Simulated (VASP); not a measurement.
# RbLuO2 (R-3m) in VASP: a series of runs

RbLuO2 is run at these levels: LDA; tasks: single point.

Program: VASP 6.6.1. These are calculated values, not measurements. Logs are shortened: lines on timing, memory, paths and dates and some standing lists are left out, and cuts for length are marked.

## 1. The cell of the first run

The structure is trigonal, space group R-3m (No. 166). The conventional cell has a = 3.400 Å, b = 3.400 Å, c = 19.150 Å, α = 90.00°, β = 90.00°, γ = 120.00°. Rb (site symmetry -3m) has 6 O at 2.88 Å and 6 Rb at 3.40 Å and 6 Lu at 3.75 Å within 3.8 Å. Within 3.0 Å of Lu (site symmetry -3m) lie 6 O at 2.24 Å. Within 3.0 Å of O (site symmetry 3m) lie 3 Lu at 2.24 Å and 3 Rb at 2.88 Å and 3 O at 2.92 Å.

## 2. Single point, LDA

File INCAR:

```
SYSTEM = RbLuO2
  PREC = Accurate
  ENCUT = 520
  EDIFF = 1E-6
  ISMEAR = 1
  SIGMA = 0.1
  LREAL = .FALSE.
  LASPH = .TRUE.
  NELM = 60
  ALGO = Normal
  ISIF = 2
  LWAVE = .FALSE.
  LCHARG = .FALSE.
  GGA = CA
  NBANDS = 31
```

File KPOINTS:

```
Automatic mesh
0
G
  6 6 6
  0 0 0
```

File POSCAR:

```
RbLuO2
1.0
    1.7000000000      0.9815000000      6.3833300000
   -1.7000000000      0.9815000000      6.3833300000
    0.0000000000     -1.9629900000      6.3833300000
Rb Lu O
1 1 2
Direct
    0.0000000000      0.0000000000      0.0000000000
    0.5000000000      0.5000000000      0.5000000000
    0.2230000000      0.2230000000      0.2230000000
    0.7770000000      0.7770000000      0.7770000000
```

Potentials or basis: VASP PAW PBE potentials, release 64 (Rb_sv, Lu, O).

The run is started by

```sh
$ cat potpaw_PBE.64/Rb_sv/POTCAR potpaw_PBE.64/Lu/POTCAR potpaw_PBE.64/O/POTCAR > POTCAR
$ mpirun -np 1 vasp_std > vasp.out
```

OUTCAR:

```text
SYSTEM = RbLuO2
   PREC = Accurate
   ENCUT = 520
   EDIFF = 1E-6
   ISMEAR = 1
   LREAL = .FALSE.
   LASPH = .TRUE.
   NELM = 60
   ISIF = 2
   GGA = CA

 ion  position               nearest neighbor table
   1  0.000  0.000  0.000-   4 2.88   4 2.88   3 2.88   3 2.88   4 2.88   3 2.88   2 3.75   2 3.75
                             2 3.75   2 3.75   2 3.75   2 3.75
   2  0.500  0.500  0.500-   3 2.24   3 2.24   4 2.24   4 2.24   3 2.24   4 2.24   1 3.75   1 3.75
                             1 3.75   1 3.75   1 3.75   1 3.75
   3  0.223  0.223  0.223-   2 2.24   2 2.24   2 2.24   1 2.88   1 2.88   1 2.88
   4  0.777  0.777  0.777-   2 2.24   2 2.24   2 2.24   1 2.88   1 2.88   1 2.88

  LATTYP: Found a trigonal (rhomboedric) cell.
 ALAT       =     6.6783414213
 COS(alpha) =     0.8704040392

  Lattice vectors:

 A1 = (   1.7000000000,   0.9815000000,   6.3833300000)
 A2 = (  -1.7000000000,   0.9815000000,   6.3833300000)
 A3 = (   0.0000000000,  -1.9629900000,   6.3833300000)

Analysis of symmetry for initial positions (statically):
=====================================================================
 Subroutine PRICEL returns:
 Original cell was already a primitive cell.

 Routine SETGRP: Setting up the symmetry group for a
 trigonal (rhombohedral) supercell.

 Subroutine GETGRP returns: Found 12 space group operations
 (whereof 12 operations were pure point group operations)
 out of a pool of 12 trial point group operations.

The static configuration has the point symmetry D_3d.

Analysis of symmetry for dynamics (positions and initial velocities):
=====================================================================
 Subroutine PRICEL returns:
 Original cell was already a primitive cell.

 Routine SETGRP: Setting up the symmetry group for a
 trigonal (rhombohedral) supercell.

 Subroutine GETGRP returns: Found 12 space group operations
 (whereof 12 operations were pure point group operations)
 out of a pool of 12 trial point group operations.

The dynamic configuration has the point symmetry D_3d.

 Subroutine INISYM returns: Found 12 space group operations
 (whereof 12 operations are pure point group operations),
 and found     1 'primitive' translations

----------------------------------------------------------------------------------------

                                     Primitive cell

  volume of cell :      63.9052

  direct lattice vectors                    reciprocal lattice vectors
     1.700000000  0.981500000  6.383330000     0.294117647  0.169808694  0.052219260
    -1.700000000  0.981500000  6.383330000    -0.294117647  0.169808694  0.052219260
     0.000000000 -1.962990000  6.383330000     0.000000000 -0.339617387  0.052219526

  length of vectors
     6.678341421  6.678341421  6.678340485     0.343608838  0.343608838  0.343608569

  position of ions in fractional coordinates (direct lattice)
     0.000000000  0.000000000  0.000000000
     0.500000000  0.500000000  0.500000000
     0.223000000  0.223000000  0.223000000
     0.777000000  0.777000000  0.777000000

  ion indices of the primitive-cell ions
   primitive index   ion index
                 1           1
                 2           2
                 3           3
                 4           4

----------------------------------------------------------------------------------------

 KPOINTS: Automatic mesh

Automatic generation of k-mesh.
 Grid dimensions read from file:
 generate k-points for:    6    6    6

 Generating k-lattice:

  Cartesian coordinates                     Fractional coordinates (reciprocal lattice)
     0.049019608  0.028301449  0.008703210     0.166666667  0.000000000  0.000000000
    -0.049019608  0.028301449  0.008703210     0.000000000  0.166666667  0.000000000
     0.000000000 -0.056602898  0.008703254     0.000000000  0.000000000  0.166666667

  Length of vectors
     0.057268140  0.057268140  0.057268095

  Shift w.r.t. Gamma in fractional coordinates (k-lattice)
     0.000000000  0.000000000  0.000000000

 Subroutine IBZKPT returns following result:
 ===========================================

 Found     32 irreducible k-points:

 Following reciprocal coordinates:
            Coordinates               Weight
  0.000000  0.000000  0.000000      1.000000
  0.166667  0.000000 -0.000000      6.000000
  0.333333  0.000000  0.000000      6.000000
  0.500000 -0.000000 -0.000000      3.000000
  0.166667  0.166667 -0.000000      6.000000
  0.333333  0.166667 -0.000000     12.000000
[... 16 lines left out ...]
  0.500000  0.500000  0.166667      6.000000
 -0.333333  0.500000  0.166667     12.000000
 [... further k-points ...]
   k-points           NKPTS =     32   k-points in BZ     NKDIM =     32   number of bands    NBANDS=     31
   number of dos      NEDOS =    301   number of ions     NIONS =      4
   total plane-waves  NPLWV = 125000
   dimension x,y,z NGX =    50 NGY =   50 NGZ =   50
   dimension x,y,z NGXF=   100 NGYF=  100 NGZF=  100
   ions per type =               1   1   2
   NGX,Y,Z   is equivalent  to a cutoff of  12.45, 12.45, 12.45 a.u.
   NGXF,Y,Z  is equivalent  to a cutoff of  24.89, 24.89, 24.89 a.u.
 SYSTEM =  RbLuO2
   PREC   = accura    normal or accurate (medium, high low for compatibility)
   ISTART =      0    job   : 0-new  1-cont  2-samecut
   ICHARG =      2    charge: 1-file 2-atom 10-const
   ISPIN  =      1    spin polarized calculation?
   LNONCOLLINEAR =      F non collinear calculations
   LSORBIT =      F    spin-orbit coupling
   LASPH  =      T    aspherical Exc in radial PAW
   ENCUT  =  520.0 eV  38.22 Ry    6.18 a.u.  12.42 12.42 12.42*2*pi/ulx,y,z
   NELM   =     60;   NELMIN=  2; NELMDL= -5     # of ELM steps
   EDIFF  = 0.1E-05   stopping-criterion for ELM
   LREAL  =      F    real-space projection
   EDIFFG = 0.1E-04   stopping-criterion for IOM
   NSW    =      0    number of steps for IOM
   IBRION =     -1    ionic relax: 0-MD 1-quasi-New 2-CG
   NFREE  =      0    steps in history (QN), initial steepest desc. (CG)
   ISIF   =      2    stress and relaxation
   ISYM   =      2    0-nonsym 1-usesym 2-fastsym
   POTIM  = 0.5000    time-step for ionic-motion
   TEBEG  =    0.0;   TEEND  =   0.0 temperature during run
   PSTRESS=    0.0 pullay stress
   NELECT =      46.0000    total number of electrons
   NUPDOWN=      -1.0000    fix difference up-down
   EMIN   =  10.00;   EMAX   =-10.00  energy-range for DOS
   EFERMI =   0.00;   METHOD = LEGACY
   ISMEAR =     1;   SIGMA  =   0.10  broadening in eV -4-tet -1-fermi 0-gaus
   EFERMI_NEDOS =   21; number of points for ismear=-14 and -15
   IALGO  =     38    algorithm
   IMIX   =      4    mixing-type and parameters
     AMIX     =   0.40;   BMIX     =  1.00
     AMIX_MAG =   1.60;   BMIX_MAG =  1.00
  volume/ion in A,a.u.               =      15.98       107.81
  Fermi-wavevector in a.u.,A,eV,Ry     =   1.467175  2.772559 29.287947  2.152603
  Thomas-Fermi vector in A             =   2.582825
   LORBIT       =      0    0 simple, 1 ext, 2 COOP (PROOUT), +10 PAW based schemes
   GGA     = CA    functional components
   LHFCALC =     F    Hartree Fock is set to
   AEXX    =    0.0000 exact exchange contribution
   IVDW    =     0    specifies the selected vdW correction
   LEPSILON=     F    determine dielectric tensor
   LRPA    =     F    only Hartree local field effects (RPA)
 non-spin polarized calculation
 Methfessel and Paxton  Order N= 1 SIGMA  =   0.10
  energy-cutoff  :      520.00
  volume of cell :       63.91
 maximum number of plane-waves:      1737
 NGX is ok and might be reduce to    50
   NGX = 25   NGY = 25   NGZ = 25

 number of electron      46.0000012 magnetization

 Free energy of the ion-electron system (eV)
  ---------------------------------------------------
  ext. energy  EPLUGINS =         0.00000000
  ---------------------------------------------------
  free energy    TOTEN  =       -29.06262781 eV

  energy without entropy =      -29.06310178  energy(sigma->0) =      -29.06278580

 E-fermi :   1.2993     XC(G=0): -11.1464

 val. band max:        1.2409263212   @ k =   0.0000   0.0000   0.0000
 cond. band min:       4.2753348070   @ k =   0.5000   0.5000  -0.0000
 fundamental gap:      3.0344084858
 Fermi energy:         1.2992834763

 k-point     1 :       0.0000    0.0000    0.0000
  band No.  band energies     occupation
      1     -51.6151      2.00000
      2     -24.7947      2.00000
      3     -22.9416      2.00000
      4     -22.3264      2.00000
      5     -22.3264      2.00000
      6     -14.8945      2.00000
[... 23 lines left out ...]
     30       9.4172      0.00000
     31       9.5614      0.00000

 k-point     2 :       0.1667    0.0000   -0.0000
  band No.  band energies     occupation
      1     -51.6072      2.00000
      2     -24.7146      2.00000
      3     -22.8869      2.00000
      4     -22.5496      2.00000
      5     -22.3624      2.00000
      6     -14.5958      2.00000
[... 23 lines left out ...]
     30      10.0328      0.00000
     31      10.2295      0.00000

 k-point     3 :       0.3333    0.0000    0.0000
  band No.  band energies     occupation
      1     -51.5913      2.00000
      2     -24.5476      2.00000
      3     -22.9678      2.00000
      4     -22.7577      2.00000
      5     -22.4335      2.00000
      6     -14.3860      2.00000
[... 23 lines left out ...]
     30      10.1151      0.00000
     31      11.3381      0.00000

 k-point     4 :       0.5000   -0.0000   -0.0000
  band No.  band energies     occupation
      1     -51.5834      2.00000
      2     -24.4603      2.00000
      3     -23.1490      2.00000
      4     -22.7015      2.00000
      5     -22.4686      2.00000
      6     -14.5283      2.00000
[... 635 lines left out ...]
     30      10.2081      0.00000
     31      11.7678      0.00000

 k-point    23 :       0.5000    0.5000    0.1667
  band No.  band energies     occupation
      1     -51.5913      2.00000
      2     -24.5476      2.00000
      3     -22.9696      2.00000
      4     -22.7562      2.00000
      5     -22.4336      2.00000
      6     -14.3664      2.00000
[... 23 lines left out ...]
     30      10.9011      0.00000
     31      11.1956      0.00000

 k-point    24 :      -0.3333    0.5000    0.1667
  band No.  band energies     occupation
      1     -51.5834      2.00000
      2     -24.4588      2.00000
      3     -23.0431      2.00000
      4     -22.7126      2.00000
      5     -22.5877      2.00000
      6     -14.2751      2.00000
[... 23 lines left out ...]
     30      10.8158      0.00000
     31      11.3550      0.00000

 [... further k-points ...]
[... 5 lines left out ...]
  --------------------------------------------------------------------------------------
  -------------------------------------------------------------------------------------
  Total       -1.0803294     -1.0803320     -0.3157183      0.0000000     -0.0000002     -0.0000000
  in kB      -27.0851014    -27.0851682     -7.9154210      0.0000000     -0.0000041     -0.0000000
  external PRESSURE =     -20.6952302 kB  Pullay stress =       0.0000000 kB

 VOLUME and BASIS-vectors are now :
 -----------------------------------------------------------------------------
  energy-cutoff  :      520.00
  volume of cell :       63.91
      direct lattice vectors                 reciprocal lattice vectors
     1.700000000  0.981500000  6.383330000     0.294117647  0.169808694  0.052219260
    -1.700000000  0.981500000  6.383330000    -0.294117647  0.169808694  0.052219260
     0.000000000 -1.962990000  6.383330000     0.000000000 -0.339617387  0.052219526

 POSITION                                       TOTAL-FORCE (eV/Angst)
 -----------------------------------------------------------------------------------
      0.00000      0.00000      0.00000         0.000000     -0.000000      0.000000
      0.00000      0.00001      9.57499         0.000000     -0.000000      0.000000
      0.00000      0.00000      4.27045         0.000000      0.000000      0.424532
      0.00000      0.00001     14.87954         0.000000     -0.000000     -0.424532
 -----------------------------------------------------------------------------------
    total drift:                                0.000000      0.000000      0.000000

  FREE ENERGIE OF THE ION-ELECTRON SYSTEM (eV)
  ---------------------------------------------------
  free  energy   TOTEN  =       -29.0626278108 eV

  energy  without entropy=      -29.0631017770  energy(sigma->0) =      -29.06278580
```

Wall time 4.2 min (1 thread of Intel Xeon 6975P-C, shared host); peak memory 0.33 GiB.

What came out:

```
Free energy            : -29.0626 eV
Pressure               : -2.1 GPa
Largest force          : 0.425 eV/Å
Band gap on the k mesh : 3.03 eV, indirect (least direct gap 3.20 eV)
```

Forces on the atoms (eV/Å):
```
Rb   0.000  0.000  0.000
Lu   0.000  0.000  0.000
O    0.000  0.000  0.425
O    0.000  0.000 -0.425
```

Levels at points of the mesh, in eV from the valence-band top:
```tsv
k point	band 19	band 20	band 21	band 22	band 23	band 24	band 25	band 26	band 27	band 28
(0.00, 0.00, 0.00)	-1.77	-1.65	-0.10	0.00	0.00	3.20	4.85	6.09	6.09	7.72
(0.50, 0.00, 0.00)	-1.73	-1.60	-1.32	-0.69	-0.62	4.06	4.75	6.88	6.96	8.59
(0.50, 0.50, 0.00)	-1.74	-1.73	-1.33	-0.51	-0.29	3.03	5.99	6.48	8.25	8.42
(0.50, 0.50, 0.50)	-1.77	-1.65	-0.68	-0.07	-0.07	3.88	5.18	6.35	6.35	6.76
```

Caveat: the PAW data sets were made with another functional, which shifts forces and pressure a little; spin-orbit coupling is left out, which moves the levels of the heavy elements. A k mesh can miss the band edges.

## 3. Single point, LDA

This run uses another cell than the first one, of 16.62 Å³/atom, 1.040 times its volume.

File INCAR:

```
PREC = Accurate
ENCUT = 520
EDIFF = 1E-6
ISMEAR = 1
SIGMA = 0.1
LREAL = False
LASPH = True
NELM = 100
ALGO = Normal
ISIF = 2
LWAVE = False
LCHARG = False
GGA = CA
NBANDS = 31
```

File KPOINTS:

```
Automatic mesh
0
Gamma
  6 6 6
```

File POSCAR:

```
RbLuO2
1.0
    1.7223709865      0.9944159548      6.4673308172
   -1.7223709865      0.9944159548      6.4673308172
    0.0000000000     -1.9888217781      6.4673308172
Rb Lu O
1 1 2
Direct
    0.0000000000      0.0000000000      0.0000000000
    0.5000000000      0.5000000000      0.5000000000
    0.2230000000      0.2230000000      0.2230000000
    0.7770000000      0.7770000000      0.7770000000
```

Potentials or basis: VASP PAW PBE potentials, release 64 (Rb_sv, Lu, O).

The run is started by

```sh
$ cat potpaw_PBE.64/Rb_sv/POTCAR potpaw_PBE.64/Lu/POTCAR potpaw_PBE.64/O/POTCAR > POTCAR
$ mpirun -np 1 vasp_std > vasp.out
```

OUTCAR:

```text
PREC = Accurate
   ENCUT = 520
   EDIFF = 1E-6
   ISMEAR = 1
   LREAL = False
   LASPH = True
   NELM = 100
   ISIF = 2
   GGA = CA

 ion  position               nearest neighbor table
   1  0.000  0.000  0.000-   4 2.92   4 2.92   3 2.92   3 2.92   4 2.92   3 2.92   2 3.80   2 3.80
                             2 3.80   2 3.80   2 3.80   2 3.80
   2  0.500  0.500  0.500-   3 2.27   3 2.27   4 2.27   4 2.27   3 2.27   4 2.27   1 3.80   1 3.80
                             1 3.80   1 3.80   1 3.80   1 3.80
   3  0.223  0.223  0.223-   2 2.27   2 2.27   2 2.27   1 2.92   1 2.92   1 2.92
   4  0.777  0.777  0.777-   2 2.27   2 2.27   2 2.27   1 2.92   1 2.92   1 2.92

  LATTYP: Found a trigonal (rhomboedric) cell.
 ALAT       =     6.7662244129
 COS(alpha) =     0.8704040392

  Lattice vectors:

 A1 = (   1.7223709865,   0.9944159548,   6.4673308172)
 A2 = (  -1.7223709865,   0.9944159548,   6.4673308172)
 A3 = (   0.0000000000,  -1.9888217781,   6.4673308172)

Analysis of symmetry for initial positions (statically):
=====================================================================
 Subroutine PRICEL returns:
 Original cell was already a primitive cell.

 Routine SETGRP: Setting up the symmetry group for a
[... 168 lines left out ...]
  free energy    TOTEN  =       -28.99754721 eV

  energy without entropy =      -28.99809704  energy(sigma->0) =      -28.99773049

 E-fermi :   1.0363     XC(G=0): -10.9421

 val. band max:        0.9791596863   @ k =   0.0000   0.0000   0.0000
 cond. band min:       4.0289593531   @ k =   0.0000   0.0000   0.0000
 fundamental gap:      3.0497996668
 Fermi energy:         1.0362958055

 k-point     1 :       0.0000    0.0000    0.0000
  band No.  band energies     occupation
      1     -51.9809      2.00000
      2     -25.0029      2.00000
      3     -23.2425      2.00000
      4     -22.6902      2.00000
      5     -22.6901      2.00000
      6     -14.9633      2.00000
[... 805 lines left out ...]
     30      10.3943      0.00000
     31      10.8836      0.00000

 [... further k-points ...]
[... 5 lines left out ...]
  --------------------------------------------------------------------------------------
  -------------------------------------------------------------------------------------
  Total       -2.8819493     -2.8819564     -1.8469413      0.0000000     -0.0000010      0.0000000
  in kB      -69.4747970    -69.4749682    -44.5239871      0.0000000     -0.0000232      0.0000000
  external PRESSURE =     -61.1579175 kB  Pullay stress =       0.0000000 kB

 VOLUME and BASIS-vectors are now :
 -----------------------------------------------------------------------------
  energy-cutoff  :      520.00
  volume of cell :       66.46
      direct lattice vectors                 reciprocal lattice vectors
     1.722370987  0.994415955  6.467330817     0.290297505  0.167603136  0.051541011
    -1.722370987  0.994415955  6.467330817    -0.290297505  0.167603136  0.051541011
     0.000000000 -1.988821778  6.467330817     0.000000000 -0.335206272  0.051541273

 POSITION                                       TOTAL-FORCE (eV/Angst)
 -----------------------------------------------------------------------------------
      0.00000      0.00000      0.00000         0.000000      0.000000      0.000000
      0.00000      0.00001      9.70100         0.000000      0.000000      0.000000
      0.00000      0.00000      4.32664         0.000000      0.000000      0.148746
      0.00000      0.00001     15.07535         0.000000     -0.000000     -0.148746
 -----------------------------------------------------------------------------------
    total drift:                                0.000000      0.000000      0.000000

  FREE ENERGIE OF THE ION-ELECTRON SYSTEM (eV)
  ---------------------------------------------------
  free  energy   TOTEN  =       -28.9975472123 eV

  energy  without entropy=      -28.9980970375  energy(sigma->0) =      -28.99773049
```

Run time: 5 min. Hardware: 1 thread of Intel Xeon 6975P-C, shared host; peak memory 0.33 GiB.

Results:

- Free energy: -28.9975 eV
- Pressure: -6.1 GPa
- Largest force: 0.149 eV/Å
- Band gap on the k mesh: 3.05 eV, direct

Forces in eV/Å, atoms in the order of the input:
```
Rb   0.000  0.000  0.000
Lu   0.000  0.000  0.000
O    0.000  0.000  0.149
O    0.000  0.000 -0.149
```

Caveat: the PAW data sets were made with another functional, which shifts forces and pressure a little; spin-orbit coupling is left out, which moves the levels of the heavy elements. A k mesh can miss the band edges.

(Continued in part 2 of 2.)
